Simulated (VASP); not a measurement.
# TiZn3 (P4/mmm) in VASP: single point with r2SCAN

Aim: the single point of TiZn3 with r2SCAN.

Everything below comes from runs of VASP 6.6.1. Logs are shortened: lines on timing, memory, paths and dates and some standing lists are left out, and cuts for length are marked.

## 1. The cell of the first run

The structure is tetragonal, space group P4/mmm (No. 123). The conventional cell has a = 3.956 Å, b = 3.956 Å, c = 3.751 Å, α = 90.00°, β = 90.00°, γ = 90.00°. Within 3.6 Å of Ti (site symmetry 4/mmm) lie 12 Zn at 2.73 to 2.80 Å. Within 3.6 Å of Zn (site symmetry mmm) lie 4 Ti at 2.73 Å and 8 Zn at 2.73 to 2.80 Å. Within 3.6 Å of Zn (site symmetry 4/mmm) lie 8 Zn at 2.73 Å and 4 Ti at 2.80 Å.

## 2. Single point, r2SCAN (biaxial strain in the a-b plane: +2.0 %, then relaxed in part)

File POSCAR:

```
TiZn3
1.0
    3.9561749820      0.0000000000      0.0000000000
    0.0000000000      3.9561749820      0.0000000000
    0.0000000000      0.0000000000      3.7507951289
Ti Zn
1 3
Direct
    0.0000000000      0.0000000000      0.0000000000
    0.0000000000      0.5000000000      0.5000000000
    0.5000000000      0.0000000000      0.5000000000
    0.5000000000      0.5000000000      0.0000000000
```

File INCAR.step1:

```
SYSTEM = TiZn3
PREC = Accurate
ENCUT = 520
ISMEAR = 0
SIGMA = 0.1
LREAL = .False.
LASPH = .True.
NELM = 80
NBANDS = 32
GGA = PE
ALGO = Normal
EDIFF = 1E-4
LWAVE = .True.
LCHARG = .False.
```

File INCAR.step2:

```
SYSTEM = TiZn3
PREC = Accurate
ENCUT = 520
EDIFF = 1E-7
ISMEAR = 0
SIGMA = 0.1
LREAL = .False.
LASPH = .True.
NELM = 80
ALGO = Normal
ISIF = 2
LWAVE = .False.
LCHARG = .False.
METAGGA = R2SCAN
LMIXTAU = .True.
NBANDS = 32
ISTART = 1
```

File KPOINTS:

```
regular mesh
0
Gamma
  14 14 14
  0 0 0
```

Potentials or basis: VASP PAW PBE potentials, release 64 (Ti_sv, Zn).

Command:

```sh
$ cat potpaw_PBE.64/Ti_sv/POTCAR potpaw_PBE.64/Zn/POTCAR > POTCAR
$ cp INCAR.step1 INCAR
$ mpirun -np 1 vasp_std > vasp.out
$ cp INCAR.step2 INCAR
$ mpirun -np 1 vasp_std > vasp.out
```

OUTCAR:

```text
SYSTEM = TiZn3
   PREC = Accurate
   ENCUT = 520
   EDIFF = 1E-7
   ISMEAR = 0
   LREAL = .False.
   LASPH = .True.
   NELM = 80
   ISIF = 2
   METAGGA = R2SCAN
   ISTART = 1

 ion  position               nearest neighbor table
   1  0.000  0.000  0.000-   2 2.73   3 2.73   2 2.73   3 2.73   2 2.73   2 2.73   3 2.73   3 2.73
                             4 2.80   4 2.80   4 2.80   4 2.80
   2  0.000  0.500  0.500-   1 2.73   4 2.73   1 2.73   4 2.73   1 2.73   1 2.73   4 2.73   4 2.73
                             3 2.80   3 2.80   3 2.80   3 2.80
   3  0.500  0.000  0.500-   1 2.73   4 2.73   1 2.73   4 2.73   4 2.73   4 2.73   1 2.73   1 2.73
                             2 2.80   2 2.80   2 2.80   2 2.80
   4  0.500  0.500  0.000-   2 2.73   3 2.73   2 2.73   3 2.73   3 2.73   3 2.73   2 2.73   2 2.73
                             1 2.80   1 2.80   1 2.80   1 2.80

  LATTYP: Found a simple tetragonal cell.
 ALAT       =     3.9561749820
 C/A-ratio  =     0.9480862565

  Lattice vectors:

 A1 = (   3.9561749820,   0.0000000000,   0.0000000000)
 A2 = (   0.0000000000,   3.9561749820,   0.0000000000)
 A3 = (   0.0000000000,   0.0000000000,   3.7507951289)

Analysis of symmetry for initial positions (statically):
=====================================================================
 Subroutine PRICEL returns:
 Original cell was already a primitive cell.

 Routine SETGRP: Setting up the symmetry group for a
 simple tetragonal supercell.

 Subroutine GETGRP returns: Found 16 space group operations
 (whereof 16 operations were pure point group operations)
 out of a pool of 16 trial point group operations.

The static configuration has the point symmetry D_4h.

Analysis of symmetry for dynamics (positions and initial velocities):
=====================================================================
 Subroutine PRICEL returns:
 Original cell was already a primitive cell.

 Routine SETGRP: Setting up the symmetry group for a
 simple tetragonal supercell.

 Subroutine GETGRP returns: Found 16 space group operations
 (whereof 16 operations were pure point group operations)
 out of a pool of 16 trial point group operations.

The dynamic configuration has the point symmetry D_4h.

 Subroutine INISYM returns: Found 16 space group operations
 (whereof 16 operations are pure point group operations),
 and found     1 'primitive' translations
[... 90 lines left out ...]
   PREC   = accura    normal or accurate (medium, high low for compatibility)
   ISTART =      1    job   : 0-new  1-cont  2-samecut
   ICHARG =      0    charge: 1-file 2-atom 10-const
   ISPIN  =      1    spin polarized calculation?
   LNONCOLLINEAR =      F non collinear calculations
   LSORBIT =      F    spin-orbit coupling
   LASPH  =      T    aspherical Exc in radial PAW
   ENCUT  =  520.0 eV  38.22 Ry    6.18 a.u.   7.36  7.36  6.97*2*pi/ulx,y,z
   NELM   =     80;   NELMIN=  2; NELMDL=  0     # of ELM steps
   EDIFF  = 0.1E-06   stopping-criterion for ELM
   LREAL  =      F    real-space projection
   EDIFFG = 0.1E-05   stopping-criterion for IOM
   NSW    =      0    number of steps for IOM
   IBRION =     -1    ionic relax: 0-MD 1-quasi-New 2-CG
   NFREE  =      0    steps in history (QN), initial steepest desc. (CG)
   ISIF   =      2    stress and relaxation
   ISYM   =      2    0-nonsym 1-usesym 2-fastsym
   POTIM  = 0.5000    time-step for ionic-motion
   TEBEG  =    0.0;   TEEND  =   0.0 temperature during run
   PSTRESS=    0.0 pullay stress
   NELECT =      48.0000    total number of electrons
   NUPDOWN=      -1.0000    fix difference up-down
   EMIN   =  10.00;   EMAX   =-10.00  energy-range for DOS
   EFERMI =   0.00;   METHOD = LEGACY
   ISMEAR =     0;   SIGMA  =   0.10  broadening in eV -4-tet -1-fermi 0-gaus
   EFERMI_NEDOS =   21; number of points for ismear=-14 and -15
   IALGO  =     38    algorithm
   IMIX   =      4    mixing-type and parameters
     AMIX     =   0.40;   BMIX     =  1.00
     AMIX_MAG =   1.60;   BMIX_MAG =  1.00
  volume/ion in A,a.u.               =      14.68        99.04
  Fermi-wavevector in a.u.,A,eV,Ry     =   1.530842  2.892873 31.884958  2.343478
  Thomas-Fermi vector in A             =   2.638269
   LORBIT       =      0    0 simple, 1 ext, 2 COOP (PROOUT), +10 PAW based schemes
   METAGGA = R2SCAN    functional components
   LHFCALC =     F    Hartree Fock is set to
   AEXX    =    0.0000 exact exchange contribution
   IVDW    =     0    specifies the selected vdW correction
   LEPSILON=     F    determine dielectric tensor
   LRPA    =     F    only Hartree local field effects (RPA)
 non-spin polarized calculation
 Gauss-broadening in eV      SIGMA  =   0.10
  energy-cutoff  :      520.00
  volume of cell :       58.70
 maximum number of plane-waves:      1610
 NGX is ok and might be reduce to    30
   NGX = 15   NGY = 15   NGZ = 13

 number of electron      48.0000080 magnetization

 Free energy of the ion-electron system (eV)
  ---------------------------------------------------
  ext. energy  EPLUGINS =         0.00000000
  ---------------------------------------------------
  free energy    TOTEN  =       -40.53532322 eV

  energy without entropy =      -40.52224484  energy(sigma->0) =      -40.52878403

 E-fermi :   4.4949     XC(G=0): -13.0005

 val. band max:        4.4850382487   @ k =   0.4286   0.0714   0.5000
 cond. band min:       4.5007187168   @ k =   0.0714   0.0000   0.0714
 fundamental gap:      0.0156804682
 Fermi energy:         4.4949434155

 k-point     1 :       0.0000    0.0000    0.0000
  band No.  band energies     occupation
      1     -54.6593      2.00000
      2     -29.8940      2.00000
      3     -29.8940      2.00000
      4     -29.8484      2.00000
      5      -5.3622      2.00000
      6      -3.5397      2.00000
[... 829 lines left out ...]
     31      12.1642      0.00000
     32      12.8838      0.00000

 [... further k-points ...]
[... 5 lines left out ...]
  --------------------------------------------------------------------------------------
  -------------------------------------------------------------------------------------
  Total       -0.2159745     -0.2159745      0.2047664      0.0000000      0.0000000      0.0000000
  in kB       -5.8943872     -5.8943872      5.5884956      0.0000000      0.0000000      0.0000000
  external PRESSURE =      -2.0667596 kB  Pullay stress =       0.0000000 kB

 VOLUME and BASIS-vectors are now :
 -----------------------------------------------------------------------------
  energy-cutoff  :      520.00
  volume of cell :       58.70
      direct lattice vectors                 reciprocal lattice vectors
     3.956174982  0.000000000  0.000000000     0.252769406  0.000000000  0.000000000
     0.000000000  3.956174982  0.000000000     0.000000000  0.252769406  0.000000000
     0.000000000  0.000000000  3.750795129     0.000000000  0.000000000  0.266610136

 POSITION                                       TOTAL-FORCE (eV/Angst)
 -----------------------------------------------------------------------------------
      0.00000      0.00000      0.00000         0.000000      0.000000      0.000000
      0.00000      1.97809      1.87540         0.000000      0.000000      0.000000
      1.97809      0.00000      1.87540         0.000000      0.000000      0.000000
      1.97809      1.97809      0.00000         0.000000      0.000000      0.000000
 -----------------------------------------------------------------------------------
    total drift:                                0.000000      0.000000     -0.000000

  FREE ENERGIE OF THE ION-ELECTRON SYSTEM (eV)
  ---------------------------------------------------
  free  energy   TOTEN  =       -40.5353232197 eV

  energy  without entropy=      -40.5222448376  energy(sigma->0) =      -40.52878403
```

Wall time 27 min (1 thread of Intel Xeon Platinum 8488C (Sapphire Rapids), shared host); peak memory 0.53 GiB.

Results:

| Quantity | Value |
| --- | --- |
| Free energy | -40.5353 eV |
| Pressure | -0.2 GPa |
| Band gap on the k mesh | zero (bands 24 and 25 overlap by 2.32 eV) |

Stress tensor (GPa, compression positive):
```
-0.59  0.00  0.00
 0.00 -0.59  0.00
 0.00  0.00  0.56
```

Levels at points of the mesh, in eV from the Fermi level:
```tsv
k point	band 20	band 21	band 22	band 23	band 24	band 25	band 26	band 27	band 28	band 29
(0.00, 0.00, 0.00)	-6.56	-0.96	-0.54	-0.16	-0.16	0.84	1.55	1.68	1.68	5.62
(0.50, 0.00, 0.00)	-6.56	-6.51	-0.58	-0.37	-0.16	1.67	1.67	3.98	4.00	4.97
(0.50, 0.50, 0.00)	-5.74	-4.02	-4.02	-3.35	0.41	0.41	1.73	2.14	2.58	6.28
(0.00, 0.00, 0.50)	-6.48	-6.31	-0.60	-0.60	-0.49	1.55	2.11	3.77	4.26	4.26
(0.50, 0.00, 0.50)	-5.52	-3.73	-3.64	-3.32	0.08	0.28	1.90	2.45	2.50	5.62
(0.50, 0.50, 0.50)	-2.56	-2.53	-2.53	-2.34	-1.74	-1.74	-1.55	2.01	2.16	4.03
```

Caveat: the cell differs from its parent crystal (biaxial strain in the a-b plane: +2.0 %, then relaxed in part); the PAW data sets were made with another functional, which shifts forces and pressure a little.
